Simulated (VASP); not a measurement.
# LiRh (P-6m2) in VASP: a series of runs

The runs below take LiRh through single point, with PBEsol.

Everything below comes from runs of VASP 6.6.1. Logs are shortened: lines on timing, memory, paths and dates and some standing lists are left out, and cuts for length are marked.

### 1 The cell of the first run

The structure is hexagonal, space group P-6m2 (No. 187). Conventional cell: a = 2.627 Å, b = 2.627 Å, c = 4.328 Å, α = 90.00°, β = 90.00°, γ = 120.00°. Within 3.5 Å of Li (site symmetry -6m2) lie 6 Li at 2.63 Å and 6 Rh at 2.64 Å. Within 3.5 Å of Rh (site symmetry -6m2) lie 6 Rh at 2.63 Å and 6 Li at 2.64 Å.

### 2 Single point, PBEsol

INCAR reads:

```
PREC = Accurate
ENCUT = 750
EDIFF = 1E-6
ISMEAR = 0
SIGMA = 0.1
LREAL = F
LASPH = T
NELM = 120
ALGO = Normal
ISIF = 2
LWAVE = F
LCHARG = F
GGA = PS
NBANDS = 16
GGA_COMPAT = F
```

KPOINTS reads:

```
Automatic mesh
0
Gamma
  18 18 10
```

POSCAR reads:

```
LiRh
1.0
    2.6269198344      0.0000000000      0.0000000000
   -1.3134599172      2.2749793103      0.0000000000
    0.0000000000      0.0000000000      4.3278881423
Li Rh
1 1
Direct
    0.0000000000      0.0000000000      0.5000000000
    0.6666666667      0.3333333333      0.0000000000
```

Potentials or basis: VASP PAW PBE potentials, release 64 (Li_sv, Rh_pv).

On the command line:

```sh
> cat potpaw_PBE.64/Li_sv/POTCAR potpaw_PBE.64/Rh_pv/POTCAR > POTCAR
> mpirun -np 1 vasp_std > vasp.out
```

OUTCAR:

```text
PREC = Accurate
   ENCUT = 750
   EDIFF = 1E-6
   ISMEAR = 0
   LREAL = F
   LASPH = T
   NELM = 120
   ISIF = 2
   GGA = PS

 ion  position               nearest neighbor table
   1  0.000  0.000  0.500-   2 2.64   2 2.64   2 2.64   2 2.64   2 2.64   2 2.64
   2  0.667  0.333  0.000-   1 2.64   1 2.64   1 2.64   1 2.64   1 2.64   1 2.64

  LATTYP: Found a hexagonal cell.
 ALAT       =     2.6269198344
 C/A-ratio  =     1.6475143572

  Lattice vectors:

 A1 = (   2.6269198344,   0.0000000000,   0.0000000000)
 A2 = (  -1.3134599172,   2.2749793103,   0.0000000000)
 A3 = (   0.0000000000,   0.0000000000,   4.3278881423)

Analysis of symmetry for initial positions (statically):
=====================================================================
 Subroutine PRICEL returns:
 Original cell was already a primitive cell.

 Routine SETGRP: Setting up the symmetry group for a
 hexagonal supercell.

 Subroutine GETGRP returns: Found 12 space group operations
 (whereof 12 operations were pure point group operations)
 out of a pool of 24 trial point group operations.

The static configuration has the point symmetry D_3h.

Analysis of symmetry for dynamics (positions and initial velocities):
=====================================================================
 Subroutine PRICEL returns:
 Original cell was already a primitive cell.

 Routine SETGRP: Setting up the symmetry group for a
 hexagonal supercell.

 Subroutine GETGRP returns: Found 12 space group operations
 (whereof 12 operations were pure point group operations)
 out of a pool of 24 trial point group operations.

The dynamic configuration has the point symmetry D_3h.

 Subroutine INISYM returns: Found 12 space group operations
 (whereof 12 operations are pure point group operations),
 and found     1 'primitive' translations

----------------------------------------------------------------------------------------

                                     Primitive cell

  volume of cell :      25.8643

  direct lattice vectors                    reciprocal lattice vectors
     2.626919834  0.000000000  0.000000000     0.380673969  0.219782219  0.000000000
    -1.313459917  2.274979310  0.000000000     0.000000000  0.439564437  0.000000000
     0.000000000  0.000000000  4.327888142     0.000000000  0.000000000  0.231059576

  length of vectors
     2.626919834  2.626919834  4.327888142     0.439564437  0.439564437  0.231059576

  position of ions in fractional coordinates (direct lattice)
     0.000000000  0.000000000  0.500000000
     0.666666667  0.333333333  0.000000000

  ion indices of the primitive-cell ions
   primitive index   ion index
                 1           1
                 2           2

----------------------------------------------------------------------------------------

 KPOINTS: Automatic mesh

Automatic generation of k-mesh.
 Grid dimensions read from file:
 generate k-points for:   18   18   10

 Generating k-lattice:

  Cartesian coordinates                     Fractional coordinates (reciprocal lattice)
     0.021148554  0.012210123  0.000000000     0.055555556 -0.000000000  0.000000000
     0.000000000  0.024420247  0.000000000     0.000000000  0.055555556  0.000000000
     0.000000000  0.000000000  0.023105958     0.000000000  0.000000000  0.100000000

  Length of vectors
     0.024420247  0.024420247  0.023105958

  Shift w.r.t. Gamma in fractional coordinates (k-lattice)
     0.000000000  0.000000000  0.000000000

 Subroutine IBZKPT returns following result:
 ===========================================

 Found    222 irreducible k-points:

 Following reciprocal coordinates:
            Coordinates               Weight
  0.000000  0.000000  0.000000      1.000000
  0.055556  0.000000  0.000000      6.000000
  0.111111  0.000000  0.000000      6.000000
  0.166667  0.000000  0.000000      6.000000
  0.222222  0.000000  0.000000      6.000000
  0.277778  0.000000  0.000000      6.000000
[... 16 lines left out ...]
  0.333333  0.111111  0.000000     12.000000
  0.388889  0.111111  0.000000     12.000000
 [... further k-points ...]
   k-points           NKPTS =    222   k-points in BZ     NKDIM =    222   number of bands    NBANDS=     16
   number of dos      NEDOS =    301   number of ions     NIONS =      2
   total plane-waves  NPLWV =  23040
   dimension x,y,z NGX =    24 NGY =   24 NGZ =   40
   dimension x,y,z NGXF=    48 NGYF=   48 NGZF=   80
   ions per type =               1   1
   NGX,Y,Z   is equivalent  to a cutoff of  15.19, 15.19, 15.37 a.u.
   NGXF,Y,Z  is equivalent  to a cutoff of  30.38, 30.38, 30.73 a.u.
 SYSTEM =  unknown system
   PREC   = accura    normal or accurate (medium, high low for compatibility)
   ISTART =      0    job   : 0-new  1-cont  2-samecut
   ICHARG =      2    charge: 1-file 2-atom 10-const
   ISPIN  =      1    spin polarized calculation?
   LNONCOLLINEAR =      F non collinear calculations
   LSORBIT =      F    spin-orbit coupling
   LASPH  =      T    aspherical Exc in radial PAW
   ENCUT  =  750.0 eV  55.12 Ry    7.42 a.u.   5.87  5.87  9.66*2*pi/ulx,y,z
   NELM   =    120;   NELMIN=  2; NELMDL= -5     # of ELM steps
   EDIFF  = 0.1E-05   stopping-criterion for ELM
   LREAL  =      F    real-space projection
   EDIFFG = 0.1E-04   stopping-criterion for IOM
   NSW    =      0    number of steps for IOM
   IBRION =     -1    ionic relax: 0-MD 1-quasi-New 2-CG
   NFREE  =      0    steps in history (QN), initial steepest desc. (CG)
   ISIF   =      2    stress and relaxation
   ISYM   =      2    0-nonsym 1-usesym 2-fastsym
   POTIM  = 0.5000    time-step for ionic-motion
   TEBEG  =    0.0;   TEEND  =   0.0 temperature during run
   PSTRESS=    0.0 pullay stress
   NELECT =      18.0000    total number of electrons
   NUPDOWN=      -1.0000    fix difference up-down
   EMIN   =  10.00;   EMAX   =-10.00  energy-range for DOS
   EFERMI =   0.00;   METHOD = LEGACY
   ISMEAR =     0;   SIGMA  =   0.10  broadening in eV -4-tet -1-fermi 0-gaus
   EFERMI_NEDOS =   21; number of points for ismear=-14 and -15
   IALGO  =     38    algorithm
   IMIX   =      4    mixing-type and parameters
     AMIX     =   0.40;   BMIX     =  1.00
     AMIX_MAG =   1.60;   BMIX_MAG =  1.00
  volume/ion in A,a.u.               =      12.93        87.27
  Fermi-wavevector in a.u.,A,eV,Ry     =   1.450771  2.741560 28.636683  2.104737
  Thomas-Fermi vector in A             =   2.568345
   LORBIT       =      0    0 simple, 1 ext, 2 COOP (PROOUT), +10 PAW based schemes
   GGA     = PS    functional components
   LHFCALC =     F    Hartree Fock is set to
   AEXX    =    0.0000 exact exchange contribution
   IVDW    =     0    specifies the selected vdW correction
   LEPSILON=     F    determine dielectric tensor
   LRPA    =     F    only Hartree local field effects (RPA)
 non-spin polarized calculation
 Gauss-broadening in eV      SIGMA  =   0.10
  energy-cutoff  :      750.00
  volume of cell :       25.86
 maximum number of plane-waves:      1236
 NGX is ok and might be reduce to    24
   NGX = 11   NGY = 11   NGZ = 19

 number of electron      18.0000001 magnetization

 Free energy of the ion-electron system (eV)
  ---------------------------------------------------
  ext. energy  EPLUGINS =         0.00000000
  ---------------------------------------------------
  free energy    TOTEN  =       -10.38308415 eV

  energy without entropy =      -10.37700520  energy(sigma->0) =      -10.38004467

 E-fermi :   6.7325     XC(G=0): -11.5046

 val. band max:        6.7298867790   @ k =   0.1111   0.1111   0.1000
 cond. band min:       6.7347961056   @ k =   0.1111   0.1111   0.0000
 fundamental gap:      0.0049093266
 Fermi energy:         6.7324544551

 k-point     1 :       0.0000    0.0000    0.0000
  band No.  band energies     occupation
      1     -38.9661      2.00000
      2     -38.9318      2.00000
      3     -38.9318      2.00000
      4     -37.7999      2.00000
      5       0.6488      2.00000
      6       3.0199      2.00000
[... 8 lines left out ...]
     15      25.4252      0.00000
     16      27.7610      0.00000

 k-point     2 :       0.0556    0.0000    0.0000
  band No.  band energies     occupation
      1     -38.9630      2.00000
      2     -38.9541      2.00000
      3     -38.9370      2.00000
      4     -37.7977      2.00000
      5       0.7659      2.00000
      6       3.0654      2.00000
[... 8 lines left out ...]
     15      25.0525      0.00000
     16      27.8556      0.00000

 k-point     3 :       0.1111    0.0000    0.0000
  band No.  band energies     occupation
      1     -39.0179      2.00000
      2     -38.9541      2.00000
      3     -38.9520      2.00000
      4     -37.7913      2.00000
      5       1.0998      2.00000
      6       3.1957      2.00000
[... 8 lines left out ...]
     15      25.2544      0.00000
     16      27.8202      0.00000

 k-point     4 :       0.1667    0.0000    0.0000
  band No.  band energies     occupation
      1     -39.1147      2.00000
      2     -38.9748      2.00000
      3     -38.9404      2.00000
      4     -37.7815      2.00000
      5       1.5844      2.00000
      6       3.3673      2.00000
[... 8 lines left out ...]
     15      25.7618      0.00000
     16      26.4842      0.00000

 k-point     5 :       0.2222    0.0000    0.0000
  band No.  band energies     occupation
      1     -39.2321      2.00000
      2     -39.0027      2.00000
      3     -38.9235      2.00000
      4     -37.7697      2.00000
      5       2.0490      2.00000
      6       3.4734      2.00000
[... 8 lines left out ...]
     15      24.8717      0.00000
     16      26.0429      0.00000

 k-point     6 :       0.2778    0.0000    0.0000
  band No.  band energies     occupation
      1     -39.3555      2.00000
      2     -39.0323      2.00000
      3     -38.9056      2.00000
      4     -37.7573      2.00000
      5       2.2100      2.00000
      6       3.6689      2.00000
[... 8 lines left out ...]
     15      23.3453      0.00000
     16      25.7297      0.00000

 k-point     7 :       0.3333    0.0000    0.0000
  band No.  band energies     occupation
      1     -39.4701      2.00000
      2     -39.0599      2.00000
      3     -38.8887      2.00000
      4     -37.7456      2.00000
      5       2.0812      2.00000
      6       3.5659      2.00000
[... 8 lines left out ...]
     15      21.9434      0.00000
     16      24.5970      0.00000

 k-point     8 :       0.3889    0.0000    0.0000
  band No.  band energies     occupation
      1     -39.5625      2.00000
      2     -39.0824      2.00000
      3     -38.8748      2.00000
      4     -37.7362      2.00000
      5       1.8933      2.00000
      6       3.2777      2.00000
[... 8 lines left out ...]
     15      20.7076      0.00000
     16      23.1109      0.00000

 k-point     9 :       0.4444    0.0000    0.0000
  band No.  band energies     occupation
      1     -39.6224      2.00000
      2     -39.0970      2.00000
      3     -38.8658      2.00000
      4     -37.7300      2.00000
      5       1.7556      2.00000
      6       3.1022      2.00000
[... 8 lines left out ...]
     15      19.7574      0.00000
     16      21.8904      0.00000
[... 172 lines left out ...]
 k-point    19 :       0.1111    0.1111    0.0000
  band No.  band energies     occupation
      1     -39.1602      2.00000
      2     -38.9952      2.00000
      3     -38.9328      2.00000
      4     -37.7762      2.00000
      5       1.8911      2.00000
      6       3.5181      2.00000
[... 8 lines left out ...]
     15      25.9142      0.00000
     16      26.6150      0.00000

 k-point    20 :       0.1667    0.1111    0.0000
  band No.  band energies     occupation
      1     -39.2618      2.00000
      2     -39.0298      2.00000
      3     -38.9170      2.00000
      4     -37.7651      2.00000
      5       2.4241      2.00000
      6       3.5807      2.00000
[... 8 lines left out ...]
     15      24.6206      0.00000
     16      27.0792      0.00000

 k-point    21 :       0.2222    0.1111    0.0000
  band No.  band energies     occupation
      1     -39.3682      2.00000
      2     -39.0671      2.00000
      3     -38.9001      2.00000
      4     -37.7534      2.00000
      5       2.6551      2.00000
      6       3.6944      2.00000
[... 8 lines left out ...]
     15      23.3160      0.00000
     16      26.6181      0.00000

 k-point    22 :       0.2778    0.1111    0.0000
  band No.  band energies     occupation
      1     -39.4671      2.00000
      2     -39.1022      2.00000
      3     -38.8842      2.00000
      4     -37.7425      2.00000
      5       2.4959      2.00000
      6       3.6078      2.00000
[... 8 lines left out ...]
     15      22.0382      0.00000
     16      25.1131      0.00000

 k-point    23 :       0.3333    0.1111    0.0000
  band No.  band energies     occupation
      1     -39.5469      2.00000
      2     -39.1307      2.00000
      3     -38.8712      2.00000
      4     -37.7336      2.00000
      5       2.2876      2.00000
      6       3.3741      2.00000
[... 8 lines left out ...]
     15      20.8411      0.00000
     16      23.4960      0.00000

 k-point    24 :       0.3889    0.1111    0.0000
  band No.  band energies     occupation
      1     -39.5986      2.00000
      2     -39.1493      2.00000
      3     -38.8627      2.00000
      4     -37.7278      2.00000
      5       2.1428      2.00000
      6       3.2322      2.00000
[... 8 lines left out ...]
     15      19.8628      0.00000
     16      22.2858      0.00000

 [... further k-points ...]

------------------------ aborting loop because EDIFF is reached ----------------------------------------

  FORCE on cell =-STRESS in cart. coord.  units (eV):
  Direction    XX          YY          ZZ          XY          YZ          ZX
  --------------------------------------------------------------------------------------
  -------------------------------------------------------------------------------------
  Total       -0.0496024     -0.0496024     -0.0117823      0.0000000      0.0000000      0.0000000
  in kB       -3.0726477     -3.0726477     -0.7298594      0.0000000      0.0000000      0.0000000
  external PRESSURE =      -2.2917182 kB  Pullay stress =       0.0000000 kB

 VOLUME and BASIS-vectors are now :
 -----------------------------------------------------------------------------
  energy-cutoff  :      750.00
  volume of cell :       25.86
      direct lattice vectors                 reciprocal lattice vectors
     2.626919834  0.000000000  0.000000000     0.380673969  0.219782219  0.000000000
    -1.313459917  2.274979310  0.000000000     0.000000000  0.439564437  0.000000000
     0.000000000  0.000000000  4.327888142     0.000000000  0.000000000  0.231059576

 POSITION                                       TOTAL-FORCE (eV/Angst)
 -----------------------------------------------------------------------------------
      0.00000      0.00000      2.16394        -0.000000      0.000000      0.000000
      1.31346      0.75833      0.00000         0.000000     -0.000000      0.000000
 -----------------------------------------------------------------------------------
    total drift:                               -0.000000      0.000000      0.000000

  FREE ENERGIE OF THE ION-ELECTRON SYSTEM (eV)
  ---------------------------------------------------
  free  energy   TOTEN  =       -10.3830841461 eV

  energy  without entropy=      -10.3770052033  energy(sigma->0) =      -10.38004467
```

Wall time 78 s (1 thread of Intel Xeon 8481C, shared host); peak memory 0.28 GiB.

What came out:

```yaml
Free_energy: -10.3831 eV
Pressure: -0.2 GPa
Band_gap_on_the_k_mesh: zero (bands 9 and 10 overlap by 1.88 eV)
```

Stress tensor (GPa, compression positive):
```
-0.31  0.00  0.00
 0.00 -0.31  0.00
 0.00  0.00 -0.07
```

Levels at points of the mesh, in eV from the Fermi level:
```csv
k point,band 5,band 6,band 7,band 8,band 9,band 10,band 11,band 12,band 13,band 14
"(0.00, 0.00, 0.00)",-6.08,-3.71,-2.16,-2.16,0.31,0.31,0.66,7.64,17.68,18.69
"(0.50, 0.00, 0.00)",-5.03,-3.69,-2.01,-0.42,1.57,1.62,5.00,8.10,10.34,12.64
"(0.00, 0.00, 0.50)",-5.84,-2.54,-2.16,-2.16,-2.06,0.28,0.28,12.08,14.91,17.73
"(0.50, 0.00, 0.50)",-5.00,-3.85,-0.73,-0.51,1.63,1.81,2.42,8.56,8.70,14.82
```

Caveat: the PAW data sets were made with another functional, which shifts forces and pressure a little.

### 3 Single point, PBEsol

INCAR reads:

```
SYSTEM = LiRh
PREC = Accurate
ENCUT = 750
EDIFF = 1E-6
ISMEAR = 0
SIGMA = 0.1
LREAL = .FALSE.
LASPH = .TRUE.
NELM = 120
ALGO = Normal
ISIF = 2
LWAVE = .FALSE.
LCHARG = .TRUE.
GGA = PS
LELF = .TRUE.
LVHAR = .TRUE.
NBANDS = 16
GGA_COMPAT = .FALSE.
```

KPOINTS reads:

```
Automatic mesh
0
G
  18 18 10
  0 0 0
```

POSCAR is that of step 2.

Potentials or basis: VASP PAW PBE potentials, release 64 (Li_sv, Rh_pv).

On the command line:

```sh
> cat potpaw_PBE.64/Li_sv/POTCAR potpaw_PBE.64/Rh_pv/POTCAR > POTCAR
> mpirun -np 1 vasp_std > vasp.out
```

It took 78 s on 1 thread of Intel Xeon 8481C, shared host; peak memory 0.28 GiB.

It converged, with:

```yaml
Free_energy: -10.3831 eV
Pressure: -0.2 GPa
Band_gap_on_the_k_mesh: zero (bands 9 and 10 overlap by 1.88 eV)
```

Stress tensor (GPa, compression positive):
```
-0.31  0.00  0.00
 0.00 -0.31  0.00
 0.00  0.00 -0.07
```

Levels at points of the mesh, in eV from the Fermi level:
```tsv
k point	band 6	band 7	band 8	band 9	band 10	band 11	band 12	band 13
(0.00, 0.00, 0.00)	-3.71	-2.16	-2.16	0.31	0.31	0.66	7.64	17.68
(0.50, 0.00, 0.00)	-3.69	-2.01	-0.42	1.57	1.62	5.00	8.10	10.34
(0.00, 0.00, 0.50)	-2.54	-2.16	-2.16	-2.06	0.28	0.28	12.08	14.91
(0.50, 0.00, 0.50)	-3.85	-0.73	-0.51	1.63	1.81	2.42	8.56	8.70
```

Caveat: the PAW data sets were made with another functional, which shifts forces and pressure a little.
